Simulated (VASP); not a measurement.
# CuS (Covellite) (Cmcm) in VASP: electric field gradients with PBEsol

Aim: the electric field gradients of CuS (Covellite) with PBEsol.

All numbers are computed with VASP 6.6.1; they aren't measurements. Logs are shortened: lines on timing, memory, paths and dates and some standing lists are left out, and cuts for length are marked.

**1. The crystal as given**

It takes space group Cmcm (No. 63, orthorhombic). Conventional cell: a = 3.763 Å, b = 6.568 Å, c = 16.225 Å, α = 90.00°, β = 90.00°, γ = 90.00°. Cu (site symmetry m2m) has 3 S at 2.17 to 2.18 Å as nearest neighbours. Cu (site symmetry m) has 4 S at 2.28 to 2.33 Å as nearest neighbours. S (site symmetry m2m) is surrounded by 5 Cu at 2.17 to 2.33 Å. Around S (site symmetry m) lie 1 S at 2.03 Å and 3 Cu at 2.28 to 2.32 Å.

**2. Electric field gradients, PBEsol, collinear spin, ferromagnetic start**

The input, INCAR:

```
SYSTEM = CuS
  ALGO = Fast
  EDIFF = 1E-7
  ENCUT = 520
  GGA = PS
  ISIF = 2
  ISMEAR = -1
  ISPIN = 2
  LASPH = .True.
  LCHARG = .False.
  LEFG = .True.
  LMAXMIX = 4
  LORBIT = 11
  LREAL = .False.
  LWAVE = .False.
  MAGMOM = 1 1 1 1 1 1 0 0 0 0 0 0
  NELM = 150
  PREC = Accurate
  SIGMA = 0.05
```

The input, KPOINTS:

```
k-points
0
Gamma
  10 10 2
  0 0 0
```

The input, POSCAR:

```
CuS
1.0
    1.8815000000     -3.2840000000      0.0000000000
    1.8815000000      3.2840000000      0.0000000000
    0.0000000000      0.0000000000     16.2250000000
Cu S
6 6
Direct
    0.6377000000      0.3623000000      0.7500000000
    0.3623000000      0.6377000000      0.2500000000
    0.6628000000      0.3372000000      0.1070000000
    0.3372000000      0.6628000000      0.6070000000
    0.3372000000      0.6628000000      0.8930000000
    0.6628000000      0.3372000000      0.3930000000
    0.6932000000      0.3068000000      0.2500000000
    0.3068000000      0.6932000000      0.7500000000
    0.9992000000      0.0008000000      0.0627000000
    0.0008000000      0.9992000000      0.5627000000
    0.0008000000      0.9992000000      0.9373000000
    0.9992000000      0.0008000000      0.4373000000
```

Potentials or basis: VASP PAW PBE potentials, release 64 (Cu, S).

Started as:

```
cat potpaw_PBE.64/Cu/POTCAR potpaw_PBE.64/S/POTCAR > POTCAR
mpirun -np 1 vasp_std > vasp.out
```

OUTCAR:

```text
SYSTEM = CuS
   EDIFF = 1E-7
   ENCUT = 520
   GGA = PS
   ISIF = 2
   ISMEAR = -1
   ISPIN = 2
   LASPH = .True.
   LORBIT = 11
   LREAL = .False.
   NELM = 150
   PREC = Accurate

 ion  position               nearest neighbor table
   1  0.638  0.362  0.750-   8 2.17   8 2.18   8 2.18
   2  0.362  0.638  0.250-   7 2.17   7 2.18   7 2.18
   3  0.663  0.337  0.107-   9 2.28   9 2.28   9 2.32   7 2.33
   4  0.337  0.663  0.607-  10 2.28  10 2.28  10 2.32   8 2.33
   5  0.337  0.663  0.893-  11 2.28  11 2.28  11 2.32   8 2.33
   6  0.663  0.337  0.393-  12 2.28  12 2.28  12 2.32   7 2.33
   7  0.693  0.307  0.250-   2 2.17   2 2.18   2 2.18   6 2.33   3 2.33
   8  0.307  0.693  0.750-   1 2.17   1 2.18   1 2.18   5 2.33   4 2.33
   9  0.999  0.001  0.063-  11 2.03   3 2.28   3 2.28   3 2.32
  10  0.001  0.999  0.563-  12 2.03   4 2.28   4 2.28   4 2.32
  11  0.001  0.999  0.937-   9 2.03   5 2.28   5 2.28   5 2.32
  12  0.999  0.001  0.437-  10 2.03   6 2.28   6 2.28   6 2.32

  LATTYP: Found a base centered orthorhombic cell.
 ALAT       =     3.7630000000
 B/A-ratio  =     1.7454158916
 C/A-ratio  =     4.3117193728

  Lattice vectors:

 A1 = (   1.8815000000,  -3.2840000000,   0.0000000000)
 A2 = (   1.8815000000,   3.2840000000,   0.0000000000)
 A3 = (   0.0000000000,   0.0000000000,  16.2250000000)

Analysis of symmetry for initial positions (statically):
=====================================================================
 Subroutine PRICEL returns:
 Original cell was already a primitive cell.

 Routine SETGRP: Setting up the symmetry group for a
 base centered orthorhombic supercell.

 Subroutine GETGRP returns: Found  8 space group operations
 (whereof  4 operations were pure point group operations)
 out of a pool of  8 trial point group operations.

The static configuration has the point symmetry C_2h.
 The point group associated with its full space group is D_2h.

Analysis of symmetry for dynamics (positions and initial velocities):
=====================================================================
 Subroutine PRICEL returns:
 Original cell was already a primitive cell.

 Routine SETGRP: Setting up the symmetry group for a
 base centered orthorhombic supercell.

 Subroutine GETGRP returns: Found  8 space group operations
 (whereof  4 operations were pure point group operations)
 out of a pool of  8 trial point group operations.

The dynamic configuration has the point symmetry C_2h.
 The point group associated with its full space group is D_2h.

Analysis of structural, dynamic, and magnetic symmetry:
=====================================================================
 Subroutine PRICEL returns:
 Original cell was already a primitive cell.

 Routine SETGRP: Setting up the symmetry group for a
 base centered orthorhombic supercell.

 Subroutine GETGRP returns: Found  8 space group operations
 (whereof  4 operations were pure point group operations)
 out of a pool of  8 trial point group operations.

The overall configuration has the point symmetry C_2h.
 The point group associated with its full space group is D_2h.

 Subroutine INISYM returns: Found  8 space group operations
 (whereof  4 operations are pure point group operations),
 and found     1 'primitive' translations

----------------------------------------------------------------------------------------

                                     Primitive cell

  volume of cell :     200.5036

  direct lattice vectors                    reciprocal lattice vectors
     1.881500000 -3.284000000  0.000000000     0.265745416 -0.152253350  0.000000000
     1.881500000  3.284000000  0.000000000     0.265745416  0.152253350  0.000000000
     0.000000000  0.000000000 16.225000000     0.000000000  0.000000000  0.061633282

  length of vectors
[... 1756 lines left out ...]
      5      -7.0826      1.00000
      6      -6.8961      1.00000
[... 1573 lines left out ...]
     62      11.7713      0.00000
     63      11.9551      0.00000

 [... further k-points ...]

 [bands above 63 left out]

------------------------ aborting loop because EDIFF is reached ----------------------------------------

  FORCE on cell =-STRESS in cart. coord.  units (eV):
  Direction    XX          YY          ZZ          XY          YZ          ZX
  --------------------------------------------------------------------------------------
  -------------------------------------------------------------------------------------
  Total       -3.0263740     -3.5527713      1.2703905      0.0000000      0.0000000      0.0000000
  in kB      -24.1830517    -28.3893706     10.1513958      0.0000000      0.0000000      0.0000000
  external PRESSURE =     -14.1403422 kB  Pullay stress =       0.0000000 kB

 VOLUME and BASIS-vectors are now :
 -----------------------------------------------------------------------------
  energy-cutoff  :      520.00
  volume of cell :      200.50
      direct lattice vectors                 reciprocal lattice vectors
     1.881500000 -3.284000000  0.000000000     0.265745416 -0.152253350  0.000000000
     1.881500000  3.284000000  0.000000000     0.265745416  0.152253350  0.000000000
     0.000000000  0.000000000 16.225000000     0.000000000  0.000000000  0.061633282

 POSITION                                       TOTAL-FORCE (eV/Angst)
 -----------------------------------------------------------------------------------
      1.88150     -0.90441     12.16875         0.000000     -0.021960      0.000000
      1.88150      0.90441      4.05625         0.000000      0.021960      0.000000
      1.88150     -1.06927      1.73607         0.000000     -0.069910      0.034330
      1.88150      1.06927      9.84857         0.000000      0.069910      0.034330
      1.88150      1.06927     14.48893         0.000000      0.069910     -0.034330
      1.88150     -1.06927      6.37643         0.000000     -0.069910     -0.034330
      1.88150     -1.26894      4.05625         0.000000     -0.041412      0.000000
      1.88150      1.26894     12.16875         0.000000      0.041412      0.000000
      1.88150     -3.27875      1.01731         0.000000      0.117469      0.943344
      1.88150      3.27875      9.12981         0.000000     -0.117469      0.943344
      1.88150      3.27875     15.20769         0.000000     -0.117469     -0.943344
      1.88150     -3.27875      7.09519         0.000000      0.117469     -0.943344
 -----------------------------------------------------------------------------------
    total drift:                                0.000000     -0.000000      0.000000

  FREE ENERGIE OF THE ION-ELECTRON SYSTEM (eV)
  ---------------------------------------------------
  free  energy   TOTEN  =       -54.8743974527 eV

  energy  without entropy=      -54.8449633323  energy(sigma->0) =      -54.85968039

 Electric field gradients (V/A^2)
---------------------------------------------------------------------
 ion       V_xx      V_yy      V_zz      V_xy      V_xz      V_yz
---------------------------------------------------------------------
   1     -28.775   -29.040    57.815    -0.000    -0.000     0.000
   2     -28.775   -29.040    57.815    -0.000     0.000    -0.000
   3      -0.787     4.930    -4.143    -0.000    -0.000     4.025
   4      -0.787     4.930    -4.143    -0.000    -0.000    -4.025
   5      -0.787     4.930    -4.143     0.000     0.000     4.025
   6      -0.787     4.930    -4.143     0.000     0.000    -4.025
   7      -6.172    -5.097    11.269    -0.000    -0.000     0.000
   8      -6.172    -5.097    11.269     0.000     0.000    -0.000
   9     -86.303   -90.261   176.564    -0.000    -0.000     2.017
  10     -86.303   -90.261   176.564     0.000     0.000    -2.017
  11     -86.303   -90.261   176.564     0.000     0.000     2.017
  12     -86.303   -90.261   176.564    -0.000    -0.000    -2.017
---------------------------------------------------------------------

 Electric field gradients after diagonalization (V/A^2)
 (convention: |V_zz| > |V_xx| > |V_yy|)
----------------------------------------------------------------------
 ion       V_xx      V_yy      V_zz     asymmetry (V_yy - V_xx)/ V_zz
----------------------------------------------------------------------
   1     -29.040   -28.775    57.815       0.005
   2     -29.040   -28.775    57.815       0.005
   3      -5.671    -0.787     6.458       0.756
   4      -5.671    -0.787     6.458       0.756
   5      -5.671    -0.787     6.458       0.756
   6      -5.671    -0.787     6.458       0.756
   7      -6.172    -5.097    11.269       0.095
   8      -6.172    -5.097    11.269       0.095
   9     -90.277   -86.303   176.579       0.023
  10     -90.277   -86.303   176.579       0.023
  11     -90.277   -86.303   176.579       0.023
  12     -90.277   -86.303   176.579       0.023
----------------------------------------------------------------------

           NMR quadrupolar parameters

 Cq : quadrupolar parameter    Cq=e*Q*V_zz/h
 eta: asymmetry parameters     (V_yy - V_xx)/ V_zz
 Q  : nuclear electric quadrupole moment in mb (millibarn)
----------------------------------------------------------------------
 ion       Cq(MHz)       eta       Q (mb)
----------------------------------------------------------------------
   1       0.140       0.005       1.000
   2       0.140       0.005       1.000
   3       0.016       0.756       1.000
   4       0.016       0.756       1.000
   5       0.016       0.756       1.000
   6       0.016       0.756       1.000
   7       0.027       0.095       1.000
   8       0.027       0.095       1.000
   9       0.427       0.023       1.000
  10       0.427       0.023       1.000
  11       0.427       0.023       1.000
  12       0.427       0.023       1.000
----------------------------------------------------------------------

 total charge

# of ion       s       p       d       tot
------------------------------------------
    1        0.443   0.406   9.219  10.068
    2        0.443   0.406   9.219  10.068
    3        0.388   0.382   9.219   9.989
    4        0.388   0.382   9.219   9.989
    5        0.388   0.382   9.219   9.989
    6        0.388   0.382   9.219   9.989
    7        1.299   2.398   0.000   3.697
    8        1.299   2.398   0.000   3.697
    9        1.331   2.313   0.000   3.644
   10        1.331   2.313   0.000   3.644
   11        1.331   2.313   0.000   3.644
   12        1.331   2.313   0.000   3.644
--------------------------------------------------
tot         10.360  16.388  55.314  82.062

 magnetization (x)

# of ion       s       p       d       tot
------------------------------------------
    1        0.000   0.000  -0.000  -0.000
    2        0.000   0.000  -0.000  -0.000
    3        0.000   0.000  -0.000  -0.000
    4        0.000   0.000  -0.000  -0.000
    5        0.000   0.000  -0.000  -0.000
    6        0.000   0.000  -0.000  -0.000
    7       -0.000  -0.000   0.000  -0.000
    8       -0.000  -0.000   0.000  -0.000
    9       -0.000  -0.000   0.000  -0.000
   10       -0.000  -0.000   0.000  -0.000
   11       -0.000  -0.000   0.000  -0.000
   12       -0.000  -0.000   0.000  -0.000
--------------------------------------------------
tot         -0.000  -0.000  -0.000  -0.000
```

It took 49 min on 1 thread of AMD EPYC 7R13 (Zen 3), shared host; peak memory 1.1 GiB.

Results:

* Free energy: -54.8744 eV
* Pressure: -1.4 GPa
* Largest force: 0.951 eV/Å
* Band gap on the k mesh: none (metal or under the smearing width)
* Net moment: 0.00 μB per cell
* Valence electrons inside the program's atomic spheres: Cu 10.07, 9.99; S 3.70, 3.64

Forces in eV/Å, atoms in the order of the input:
```
Cu   0.000 -0.022  0.000
Cu   0.000  0.022  0.000
Cu   0.000 -0.070  0.034
Cu   0.000  0.070  0.034
Cu   0.000  0.070 -0.034
Cu   0.000 -0.070 -0.034
S    0.000 -0.041  0.000
S    0.000  0.041  0.000
S    0.000  0.117  0.943
S    0.000 -0.117  0.943
S    0.000 -0.117 -0.943
S    0.000  0.117 -0.943
```

Levels at points of the mesh, in eV from the Fermi level:
Spin up:
```csv
k point,band 48,band 49,band 50,band 51,band 52,band 53,band 54,band 55,band 56,band 57
"(0.00, 0.00, 0.00)",0.69,0.76,0.78,1.01,1.02,1.03,1.84,1.85,2.76,2.79
"(0.50, 0.00, 0.00)",-1.19,-0.99,-0.76,-0.41,-0.36,2.04,2.26,2.90,3.14,3.63
"(0.50, 0.50, 0.00)",-1.06,-0.92,-0.64,-0.37,-0.25,1.80,2.37,2.91,3.17,3.50
"(0.00, 0.00, 0.50)",0.50,0.93,0.93,0.94,0.94,1.68,1.68,1.87,1.87,3.45
"(0.50, 0.00, 0.50)",-1.27,-0.81,-0.81,-0.49,-0.49,2.23,2.23,3.03,3.03,3.60
"(0.50, 0.50, 0.50)",-1.22,-0.73,-0.73,-0.39,-0.39,2.08,2.08,3.14,3.14,3.69
```
Spin down:
| k point | band 48 | band 49 | band 50 | band 51 | band 52 | band 53 | band 54 | band 55 | band 56 | band 57 |
| --- | --- | --- | --- | --- | --- | --- | --- | --- | --- | --- |
| (0.00, 0.00, 0.00) | 0.69 | 0.76 | 0.78 | 1.01 | 1.02 | 1.03 | 1.84 | 1.85 | 2.76 | 2.79 |
| (0.50, 0.00, 0.00) | -1.19 | -0.99 | -0.76 | -0.41 | -0.36 | 2.04 | 2.26 | 2.90 | 3.14 | 3.63 |
| (0.50, 0.50, 0.00) | -1.06 | -0.92 | -0.64 | -0.37 | -0.25 | 1.80 | 2.37 | 2.91 | 3.17 | 3.50 |
| (0.00, 0.00, 0.50) | 0.50 | 0.93 | 0.93 | 0.94 | 0.94 | 1.68 | 1.68 | 1.87 | 1.87 | 3.45 |
| (0.50, 0.00, 0.50) | -1.27 | -0.81 | -0.81 | -0.49 | -0.49 | 2.23 | 2.23 | 3.03 | 3.03 | 3.60 |
| (0.50, 0.50, 0.50) | -1.22 | -0.73 | -0.73 | -0.39 | -0.39 | 2.08 | 2.08 | 3.14 | 3.14 | 3.69 |

Electric field gradients, principal values (V/Å²):
```csv
atom,Vxx,Vyy,Vzz
1 Cu,-28.775,-29.040,57.815
2 Cu,-28.775,-29.040,57.815
3 Cu,-0.787,-5.671,6.458
4 Cu,-0.787,-5.671,6.458
5 Cu,-0.787,-5.671,6.458
6 Cu,-0.787,-5.671,6.458
7 S,-5.097,-6.172,11.269
8 S,-5.097,-6.172,11.269
9 S,-86.303,-90.277,176.579
10 S,-86.303,-90.277,176.579
11 S,-86.303,-90.277,176.579
12 S,-86.303,-90.277,176.579
```

Caveat: the PAW data sets were made with another functional, which shifts forces and pressure a little.
